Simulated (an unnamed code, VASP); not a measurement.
# CaPd (Pm-3m): VASP beside the unnamed code

One calculation is typed for both programs; each brings its own data sets. How far apart do they land? The cell is taken from a series of runs on this material, whose earlier steps may have relaxed, scaled, displaced or heated it; both programs get it as it stands.

Calculated with the unnamed code; plane waves, with VASP 6.6.1 beside it; PBE.

## 1. The starting structure

The structure is cubic, space group Pm-3m (No. 221). Conventional cell: a = 3.506 Å, b = 3.506 Å, c = 3.506 Å, α = 90.00°, β = 90.00°, γ = 90.00°. Nearest to Ca lie 8 Pd at 3.04 Å. Pd has 8 Ca at 3.04 Å nearest. Farther neighbours are not listed.

Coordinates:

```
Ca Pd
1.0
     3.50569    0.00000    0.00000
     0.00000    3.50569    0.00000
     0.00000    0.00000    3.50569
Ca Pd
1 1
Direct
  0.00000 0.00000 0.00000
  0.50000 0.50000 0.50000
```

## 2. VASP: relaxation of cell and atoms, PBE

The relaxed volume is the usual yardstick between codes: in a stiff, nearly cubic crystal its relative difference is about their pressure difference at one cell divided by the bulk modulus.

Lines of VASP's logs that name or quote its potential files are left out.

File INCAR:

```
PREC = Accurate ; ENCUT = 600
EDIFF = 1E-6 ; ISMEAR = -1
SIGMA = 0.05 ; LREAL = F
LASPH = T ; NELM = 60
ALGO = Normal ; ISIF = 3
LWAVE = F ; LCHARG = F
GGA = PE ; IBRION = 2
NSW = 80 ; EDIFFG = -0.01
```

File POSCAR:

```
CaPd
1.0
    3.5056855000      0.0000000000      0.0000000000
    0.0000000000      3.5056855000      0.0000000000
    0.0000000000      0.0000000000      3.5056855000
Ca Pd
1 1
Direct
    0.0000000000      0.0000000000      0.0000000000
    0.5000000000      0.5000000000      0.5000000000
```

File KPOINTS:

```
regular mesh
0
Gamma
  11 11 11
```

The projector-augmented-wave data sets are Ca_sv and Pd (PBE family, release 64).

The run is started by

```bash
> mpirun -np 1 vasp_std > vasp.out
```

Numbers of over 12 decimals in the logs are rounded to 6 here.

The log of the run:

```text
[banner, memory and clock lines left out]
POSCAR found type information on POSCAR CaPd
 POSCAR found :  2 types and       2 ions
 LDA part: xc-table for (Slater+PW92), standard interpolation
 POSCAR, INCAR and KPOINTS ok, starting setup
 FFT: planning ... GRIDC
 FFT: planning ... GRID_SOFT
 FFT: planning ... GRID
 WAVECAR not read
 entering main loop
N       E                     dE             d eps       ncg     rms          rms(c)
DAV:   1     0.148547990953E+03    0.14855E+03   -0.11320E+04  1568   0.157E+03
DAV:   2    -0.399788290508E+01   -0.15255E+03   -0.14779E+03  1730   0.346E+02
DAV:   3    -0.854258836068E+01   -0.45447E+01   -0.44844E+01  2428   0.581E+01
DAV:   4    -0.865923047715E+01   -0.11664E+00   -0.11657E+00  1968   0.768E+00
DAV:   5    -0.866144994604E+01   -0.22195E-02   -0.22194E-02  2394   0.996E-01    0.458E+00
DAV:   6    -0.857377394081E+01    0.87676E-01   -0.26538E+00  1814   0.114E+01    0.252E+00
DAV:   7    -0.846437003033E+01    0.10940E+00   -0.44968E-01  1790   0.546E+00    0.141E+00
DAV:   8    -0.845818264218E+01    0.61874E-02   -0.70624E-02  2278   0.214E+00    0.499E-01
DAV:   9    -0.845413710901E+01    0.40455E-02   -0.24074E-02  1912   0.122E+00    0.730E-02
DAV:  10    -0.845430914739E+01   -0.17204E-03   -0.77279E-04  1920   0.287E-01    0.942E-02
DAV:  11    -0.845429395446E+01    0.15193E-04   -0.69694E-05  1820   0.991E-02    0.158E-02
DAV:  12    -0.845429193630E+01    0.20182E-05   -0.20119E-05  2388   0.423E-02    0.615E-03
DAV:  13    -0.845429176970E+01    0.16660E-06   -0.30688E-06  1682   0.180E-02
   1 F= -.84542918E+01 E0= -.84491348E+01  d E =-.845429E+01
       N       E                     dE             d eps       ncg     rms          rms(c)
DAV:   1    -0.874393951278E+01   -0.28965E+00   -0.54389E+00  1568   0.262E+01    0.357E+00
DAV:   2    -0.854203542144E+01    0.20190E+00   -0.21950E+00  1610   0.123E+01    0.206E+00
DAV:   3    -0.846922952186E+01    0.72806E-01   -0.36309E-01  1858   0.500E+00    0.752E-01
DAV:   4    -0.845986651883E+01    0.93630E-02   -0.87791E-02  2382   0.240E+00    0.311E-01
DAV:   5    -0.846016990587E+01   -0.30339E-03   -0.40432E-03  1916   0.702E-01    0.150E-01
DAV:   6    -0.846109559634E+01   -0.92569E-03   -0.16518E-03  2524   0.242E-01    0.243E-02
DAV:   7    -0.846108060257E+01    0.14994E-04   -0.13174E-04  2300   0.114E-01    0.147E-02
DAV:   8    -0.846107854349E+01    0.20591E-05   -0.48394E-06  1934   0.176E-02    0.552E-03
DAV:   9    -0.846107749291E+01    0.10506E-05   -0.14545E-06  1360   0.129E-02    0.217E-03
DAV:  10    -0.846107764323E+01   -0.15032E-06   -0.27512E-07   898   0.550E-03
   2 F= -.84610776E+01 E0= -.84561689E+01  d E =-.678587E-02
       N       E                     dE             d eps       ncg     rms          rms(c)
DAV:   1    -0.846537325873E+01   -0.42958E-02   -0.77088E-02  1568   0.307E+00    0.436E-01
DAV:   2    -0.846271628440E+01    0.26570E-02   -0.38967E-02  1610   0.158E+00    0.272E-01
DAV:   3    -0.846128599335E+01    0.14303E-02   -0.59822E-03  1832   0.658E-01    0.824E-02
DAV:   4    -0.846117721288E+01    0.10878E-03   -0.13520E-03  2384   0.279E-01    0.384E-02
DAV:   5    -0.846117464878E+01    0.25641E-05   -0.69523E-05  1938   0.833E-02    0.214E-02
DAV:   6    -0.846119636573E+01   -0.21717E-04   -0.12723E-05  2866   0.274E-02    0.697E-03
DAV:   7    -0.846119842984E+01   -0.20641E-05   -0.31051E-06  1844   0.166E-02    0.533E-04
DAV:   8    -0.846119849955E+01   -0.69704E-07   -0.12953E-07   862   0.380E-03
   3 F= -.84611985E+01 E0= -.84562604E+01  d E =-.690673E-02
[... lines that VASP prints between these steps are left out, but for these:]
 reached required accuracy - stopping structural energy minimisation
```

Hardware: 1 MPI rank of an x86-64 processor (model not recorded), shared host.

Parts of OUTCAR (step 2):

```text
 ion  position               nearest neighbor table
   1  0.000  0.000  0.000-   2 3.04   2 3.04   2 3.04   2 3.04   2 3.04   2 3.04   2 3.04   2 3.04

   2  0.500  0.500  0.500-   1 3.04   1 3.04   1 3.04   1 3.04   1 3.04   1 3.04   1 3.04   1 3.04

----------------------------------------------------------------------------------------

  volume of cell :      43.0843

  direct lattice vectors                    reciprocal lattice vectors
     3.505685500  0.000000000  0.000000000     0.285250916  0.000000000  0.000000000
     0.000000000  3.505685500  0.000000000     0.000000000  0.285250916  0.000000000
     0.000000000  0.000000000  3.505685500     0.000000000  0.000000000  0.285250916

 Following reciprocal coordinates:
            Coordinates               Weight
  0.000000  0.000000  0.000000      1.000000
  0.090909  0.000000  0.000000      6.000000
  0.181818  0.000000  0.000000      6.000000
  0.272727  0.000000  0.000000      6.000000
  0.363636  0.000000  0.000000      6.000000
  0.454545  0.000000  0.000000      6.000000
  0.090909  0.090909  0.000000     12.000000
  0.181818  0.090909  0.000000     24.000000
  0.272727  0.090909  0.000000     24.000000
  0.363636  0.090909  0.000000     24.000000
  0.454545  0.090909  0.000000     24.000000
  0.181818  0.181818  0.000000     12.000000
  0.272727  0.181818  0.000000     24.000000
  0.363636  0.181818  0.000000     24.000000
  0.454545  0.181818  0.000000     24.000000
  0.272727  0.272727  0.000000     12.000000
  0.363636  0.272727  0.000000     24.000000
  0.454545  0.272727  0.000000     24.000000
  0.363636  0.363636  0.000000     12.000000
  0.454545  0.363636  0.000000     24.000000
  0.454545  0.454545  0.000000     12.000000
  0.090909  0.090909  0.090909      8.000000
  0.181818  0.090909  0.090909     24.000000
  0.272727  0.090909  0.090909     24.000000
 [... further k-points ...]
   k-points           NKPTS =     56   k-points in BZ     NKDIM =     56   number of bands    NBANDS=     14
[...]
1     -35.3998      2.00000
      2     -16.5827      2.00000
      3     -16.3616      2.00000
      4     -16.3431      2.00000
      5       2.0454      2.00000
      6       2.4085      2.00000
      7       2.7918      2.00000
      8       2.9886      2.00000
      9       3.3166      2.00000
     10       3.7012      2.00000
     11       5.0567      1.85776
     12       7.5792      0.00000
     13       8.5988      0.00000
     14       8.7855      0.00000

 k-point    12 :       0.1818    0.1818    0.0000
  band No.  band energies     occupation
      1     -35.4087      2.00000
      2     -16.4273      2.00000
      3     -16.4165      2.00000
      4     -16.3504      2.00000
      5       0.9724      2.00000
      6       2.2092      2.00000
      7       2.3610      2.00000
      8       3.0877      2.00000
      9       3.0974      2.00000
     10       3.2480      2.00000
     11       7.8239      0.00000
     12       7.8728      0.00000
     13       8.8853      0.00000
     14       9.5551      0.00000

 k-point    13 :       0.2727    0.1818    0.0000
  band No.  band energies     occupation
      1     -35.4036      2.00000
      2     -16.4848      2.00000
      3     -16.4150      2.00000
      4     -16.3455      2.00000
      5       1.4225      2.00000
      6       2.3062      2.00000
      7       2.5768      2.00000
      8       3.0294      2.00000
      9       3.0719      2.00000
     10       3.2180      2.00000
     11       7.2452      0.00000
     12       7.8464      0.00000
     13       8.6169      0.00000
     14       9.3566      0.00000

 k-point    14 :       0.3636    0.1818    0.0000
  band No.  band energies     occupation
      1     -35.3990      2.00000
      2     -16.5410      2.00000
      3     -16.4094      2.00000
      4     -16.3410      2.00000
      5       1.8503      2.00000
      6       2.3990      2.00000
      7       2.6798      2.00000
      8       2.9687      2.00000
      9       3.1893      2.00000
     10       3.3810      2.00000
     11       6.2552      0.00000
     12       7.8542      0.00000
     13       8.4926      0.00000
     14       9.1995      0.00000

 [... further k-points ...]

------------------------ aborting loop because EDIFF is reached ----------------------------------------

  FORCE on cell =-STRESS in cart. coord.  units (eV):
  Direction    XX          YY          ZZ          XY          YZ          ZX
  --------------------------------------------------------------------------------------
  augment    98.67088    98.67088    98.67088    -0.00000     0.00000     0.00000
  -------------------------------------------------------------------------------------
  Total       -0.0007198     -0.0007198     -0.0007198      0.0000000     -0.0000000      0.0000000
  in kB       -0.0259841     -0.0259841     -0.0259841      0.0000000     -0.0000000      0.0000000
  external PRESSURE =      -0.0259841 kB  Pullay stress =       0.0000000 kB

 VOLUME and BASIS-vectors are now :
 -----------------------------------------------------------------------------
  energy-cutoff  :      600.00
  volume of cell :       44.38
      direct lattice vectors                 reciprocal lattice vectors
     3.540605743  0.000000000  0.000000000     0.282437547  0.000000000  0.000000000
    -0.000000000  3.540605743 -0.000000000     0.000000000  0.282437547 -0.000000000
    -0.000000000  0.000000000  3.540605743    -0.000000000  0.000000000  0.282437547

 POSITION                                       TOTAL-FORCE (eV/Angst)
 -----------------------------------------------------------------------------------
      0.00000      0.00000      0.00000         0.000000     -0.000000      0.000000
      1.77030      1.77030      1.77030        -0.000000      0.000000      0.000000
 -----------------------------------------------------------------------------------
    total drift:                                0.000000      0.000000      0.000000

  FREE ENERGIE OF THE ION-ELECTRON SYSTEM (eV)
  ---------------------------------------------------
  free  energy   TOTEN  =        -8.4611984995 eV

  energy  without entropy=       -8.4513222220  energy(sigma->0) =       -8.45626036

 reached required accuracy - stopping structural energy minimisation

[... 10 further parts left out ...]
```

CONTCAR:

```
CaPd
   1.00000000000000
     3.5406057425917350    0.0000000000000000    0.0000000000000000
    -0.0000000000000000    3.5406057425917350   -0.0000000000000000
    -0.0000000000000000    0.0000000000000000    3.5406057425917350
  Ca              Pd
     1     1
Direct
     0.0000000000000000    0.0000000000000000    0.0000000000000000
     0.5000000000000000    0.5000000000000000    0.5000000000000000
```

## 3. The unnamed code: relaxation of cell and atoms, PBE

The unnamed code runs on its default PAW (the set named soft_2) files.

The same cell, functional, mesh and smearing now go to the unnamed code.

File input.yaml:

```yaml
crystal:
  lattice:
    - [3.5056855, 0.0, 0.0]
    - [0.0, 3.5056855, 0.0]
    - [0.0, 0.0, 3.5056855]
  atoms:
    - { symbol: Ca, position: [0.0, 0.0, 0.0] }
    - { symbol: Pd, position: [0.5, 0.5, 0.5] }
basis:
  ecutwfc: 420
  xc_grid: 2
hamiltonian:
  xc: pbe
kpoints:
  mp_grid: { grid: [11, 11, 11] }
scf:
  occupations: { method: fermi_dirac, width: 0.05 }
  max_iter: 150
output:
  forces: true
  stress: true
relax:
  f_tol: 0.01
  max_steps: 60
  cell: {}
checkpoint:
  write: "../pbe.run"
  compress: false
  write_wavefunctions: false
  write_every: 100000
```

The run is started by

```bash
> dft run input.yaml --threads 1 --pin off --max-ram 2355MiB --backend cpu --events-out ev --progress --plain --runs-dir out
```

The log of the run:

```text
Engine: dft, x86_64-unknown-linux-gnu
Pseudopotentials: kind: paw
Pseudopotential: Ca, paw, valence charge 10, recommended cutoff 420 eV (normal), Ca.paw
Pseudopotential: Pd, paw, valence charge 18, recommended cutoff 420 eV (normal), Pd.paw
Functional definition: PBE
  parameter kappa = 0.804
  parameter beta = 0.066725
  exchange = pbe_x(kappa = kappa, mu = beta*pi^2/3)
  correlation = pbe_c(beta = beta)
Crystal: 2 atoms, lattice volume = 43.084 Å³
Basis set: ecut = 420 eV, 847 PW (Γ), exchange–correlation on 48×48×48 points (8 copies of the dense FFT grid, shifted against one another)
Bands: 18, of which v1, the nominal top of the filled ones, is band 14 counted from 1 (13 counted from 0)
Symmetry: 48 space group operations
Space group: Pm-3m (ITA 221), of the structure as read, at distance tolerance 3.5e-5 Å
k-points: 56 of 1331
Non-local potential: Ca, projectors of the file, l = 0: 3, l = 1: 2, l = 2: 2
Non-local potential: Pd, projectors of the file, l = 0: 2, l = 1: 2, l = 2: 2, l = 3: 1
PAW form: soft (Blöchl's): semilocal exchange-correlation on the pseudo side does not see the compensation charge
PAW one-centre angular grid: Ca, 110 points (default); XC on 64 Gauss nodes
PAW one-centre angular grid: Pd, 590 points (default); XC on 64 Gauss nodes
Initial density: superposition of atomic densities (neutral atoms: chi_scale 0, normalization atom), corrected by the library's trained network
Initial wavefunctions: pseudopotential atomic-orbital guess
Functional: x = pbe(κ = 0.804, μ = 0.219515), c = pbe(β = 0.066725)
SCF iter   1: F=—  HF=-8791.028953 eV  |F-HF|=—  |Δ(HF+E_count)|=         —  Δρ=1.10e-3  dr2=5.12e-4  ethr=1.77e-3  ⟨swp⟩=6.3  Hψ=5480  notcnv=0
preconditioner: auto → Kerker (q_TF=auto, 2.539 Å⁻¹)  [metal: Δε(μ)=0.086 eV  Ē_g=11.783 eV  σ=0.050 eV  W_gap=0.36  n_scr=18 (ndim 8)  ℏωp=24.0 eV  f_vac=0.000  D(μ)=1.41/eV (n_scr^D=6)]
SCF iter   2: F=—  HF=-8791.029711 eV  |F-HF|=—  |Δ(HF+E_count)|=   7.58e-4  Δρ=2.16e-3  dr2=2.61e-3  ethr=1.83e-6  ⟨swp⟩=2.6  Hψ=2166  notcnv=0
SCF iter   3: F=—  HF=-8791.029309 eV  |F-HF|=—  |Δ(HF+E_count)|=   4.01e-4  Δρ=5.53e-4  dr2=4.44e-5  ethr=1.83e-6  ⟨swp⟩=2.0  Hψ=1740  notcnv=0
SCF iter   4: F=—  HF=-8791.029279 eV  |F-HF|=—  |Δ(HF+E_count)|=   3.02e-5  Δρ=3.06e-4  dr2=1.74e-5  ethr=1.58e-7  ⟨swp⟩=1.0  Hψ=1008  notcnv=0
SCF iter   5: F=—  HF=-8791.029286 eV  |F-HF|=—  |Δ(HF+E_count)|=   6.59e-6  Δρ=1.45e-4  dr2=1.34e-5  ethr=6.23e-8  ⟨swp⟩=2.7  Hψ=1761  notcnv=0
SCF iter   6: F=—  HF=-8791.029284 eV  |F-HF|=—  |Δ(HF+E_count)|=   1.58e-6  Δρ=6.35e-5  dr2=2.97e-6  ethr=4.78e-8  ⟨swp⟩=1.1  Hψ=1011  notcnv=0
SCF iter   7: F=—  HF=-8791.029284 eV  |F-HF|=—  |Δ(HF+E_count)|=   4.01e-7  Δρ=2.91e-5  dr2=6.26e-7  ethr=1.06e-8  ⟨swp⟩=1.2  Hψ=1020  notcnv=0
SCF iter   8: F=—  HF=-8791.029284 eV  |F-HF|=—  |Δ(HF+E_count)|=   8.03e-8  Δρ=1.45e-5  dr2=1.52e-7  ethr=2.24e-9  ⟨swp⟩=1.0  Hψ=1009  notcnv=0
SCF iter   9: F=-8791.029284 eV  HF=-8791.029284 eV  |F-HF|=6.77e-10  |Δ(HF+E_count)|=   2.49e-8  Δρ=1.03e-6  dr2=7.60e-10  ethr=3.57e-10  ⟨swp⟩=4.0  Hψ=3108  notcnv=0
SCF 1 converged in 9 iterations: F = -8791.029284 eV  dr2 = 7.60e-10
  greatest PAW one-centre occupation: 0.999 electrons in one spin orbital (limit 2), on the Pd atom at site 1 (counted from 0), in its partial waves of l = 0
relax step   1: F+E_penalty+E_count = -8791.02928378 eV  Δ(F+E_penalty+E_count) = +0.000e0 eV  max|allowed force component| = 1.302e-28 eV/Å  Δτ_max = 0.0000 Å  P = +1.610 GPa  Ω = 43.084 Å³  (9 SCF iters, dr2 threshold 1.00e-7 eV, accepted)
[...]
relax step   2: F+E_penalty+E_count = -8791.03455884 eV  Δ(F+E_penalty+E_count) = -5.275e-3 eV  max|allowed force component| = 4.194e-29 eV/Å  Δτ_max = 0.0000 Å  P = -0.410 GPa  Ω = 44.635 Å³  energy of the carried Pulay correction = -2.427e-4 eV  (6 SCF iters, dr2 threshold 2.00e-7 eV, accepted)
[...]
relax step   3: F+E_penalty+E_count = -8791.03504377 eV  Δ(F+E_penalty+E_count) = -4.849e-4 eV  max|allowed force component| = 3.694e-29 eV/Å  Δτ_max = 0.0000 Å  P = -0.018 GPa  Ω = 44.312 Å³  energy of the carried Pulay correction = -1.928e-4 eV  (6 SCF iters, dr2 threshold 2.00e-7 eV, accepted)
[...]
relax step   4: F+E_penalty+E_count = -8791.03521894 eV  Δ(F+E_penalty+E_count) = -1.752e-4 eV  max|allowed force component| = 2.120e-30 eV/Å  Δτ_max = 0.0000 Å  P = -0.023 GPa  Ω = 44.312 Å³  stress off target by 2.32e-2 GPa  SCF on the basis re-selected at this cell (its energy is not comparable with the rows above)  (6 SCF iters)
basis re-selected at this cell: Δ(F+E_penalty+E_count) = -1.752e-4 eV, ΔP = -0.005 GPa vs the last step (what re-selecting the basis moved, of the pressure what is left beyond the Pulay correction that the steps carried, after the strain that the cell walked since its last selection, with what the two solves' SCF thresholds leave and, on support functions, any second-order correction that the steps lacked; it is no m [...]
SCF converged after 6 iterations
Free energy (F): -8791.035219 eV
Harris-Foulkes:  -8791.035219 eV  (|F-HF|=2.55e-11)
Internal energy: -8791.025347 eV  (E = F + TS)
E sigma→0 (E₀):  -8791.030283 eV
Entropy (-TS):   -0.009872 eV (-4.936 meV/atom)
Fermi energy:    11.381920 eV
--- Per-component energies (eV) ---
  E_band       = -386.064465
  E_kinetic    = 795.533520
  E_local      = -3149.642178  (includes V_loc(G=0)·N_el)
  E_nonlocal   = 280.820646
  E_hartree    = 1233.581907
  E_xc         = -306.504033
  E_vxc        = -383.447554  (∫ρ·V_xc dr)
  E_paw        = -4609.760872  (= ΣΔE_a)
  E_vpaw       = -396.492673  (= ΣTr[D̂ρ^β])
  E_aug_tail   = 0.000195  (compensation charges beyond the density's cutoff)
  E_ewald      = -3035.054532
  E_smearing   = -0.009872  (= −TS)
  E_closure    = 0.000000  (closes the sum)
  Σ components = -8791.035219   (vs F -8791.035219, Δ=0.00e0)
--- Forces (eV/Å), atoms counted from 1 ---
  atom   1  Ca     0.00000000    -0.00000000    -0.00000000
  atom   2  Pd    -0.00000000    -0.00000000    -0.00000000
  max |Σ_I F_I| component: 4.17e-30 eV/Å
--- Stress (GPa, compression-positive) ---
       -0.023246      -0.000000      -0.000000
        0.000000      -0.023246      -0.000000
       -0.000000      -0.000000      -0.023246
  P = ⅓ Tr σ = -0.0232 GPa (-0.232 kbar)
--- Relaxed structure (3 steps of the walk, 3 accepted, 1 SCFs on fresh bases) ---
  F+E_penalty+E_count = -8791.03521894 eV   max|allowed force component| = 2.120e-30 eV/Å   (the final SCF, on the basis selected at the relaxed cell)
  cell:  # Å, volume = 44.3119 Å³
    - [3.538670, 0, 0]
    - [0, 3.538670, 0]
    - [0, 0, 3.538670]
  atoms:
    - { symbol: Ca, position: [0, 0, 0] }
    - { symbol: Pd, position: [0.5, 0.5, 0.5] }
```

The job ended after 7.3 s (1 thread of Intel Xeon Platinum 8259CL at 2.50GHz (Skylake/Cascade Lake), shared host; peak memory 0.4 GiB).

Reading the cycles: dr2 is the Hartree energy of the density residual (eV), the measure of convergence; HF is the Harris–Foulkes estimate of the energy, which meets the free energy F at convergence.

## 4. Comparison

Known differences besides the potentials themselves: the data sets hold 28 valence electrons in the unnamed code (on its default PAW (the set named soft_2) files) and 20 in VASP; the cutoff is 420 eV in the unnamed code and 600 eV in VASP; the unnamed code adds a Pulay correction to the stress that steers its cell, VASP none. Total energies have different zeros and are not compared.

The two programs side by side:

```tsv
quantity	unnamed code	VASP	difference
volume (Å³)	44.31	44.38	-0.16 %
edge a after relaxation, in the typed setting (Å)	3.539	3.541	-0.05 %
```

## 5. Outcome

```
difference in volume (relaxation of cell and atoms, PBE) : -0.16 %
```

**Reading.** The difference in volume is -0.16 % (relaxation of cell and atoms, PBE), within the 1.2 % picked in this series as the mark of a large difference, as far as the stopping tolerances let one tell. The data sets hold unlike numbers of valence electrons (28 in the unnamed code and 20 in VASP), so part of the differences may come from the potentials. How closely two codes agree says nothing of how well the functional describes the real material.

[Lines on the potential files, build, host, timing and source positions are cut from VASP's logs without a mark.]

[Logs are printed without paths, hosts, clocks, repeated set-up lines and the standing remarks that a program may print on its own settings, such as how far it seeks lower states.]

[Hosts, paths, dates, database ids (printed as entryN), source tags and the programs' standing remarks are cut or masked in the printed files.]

[VASP runs that did not converge can be left out without a line of their own.]
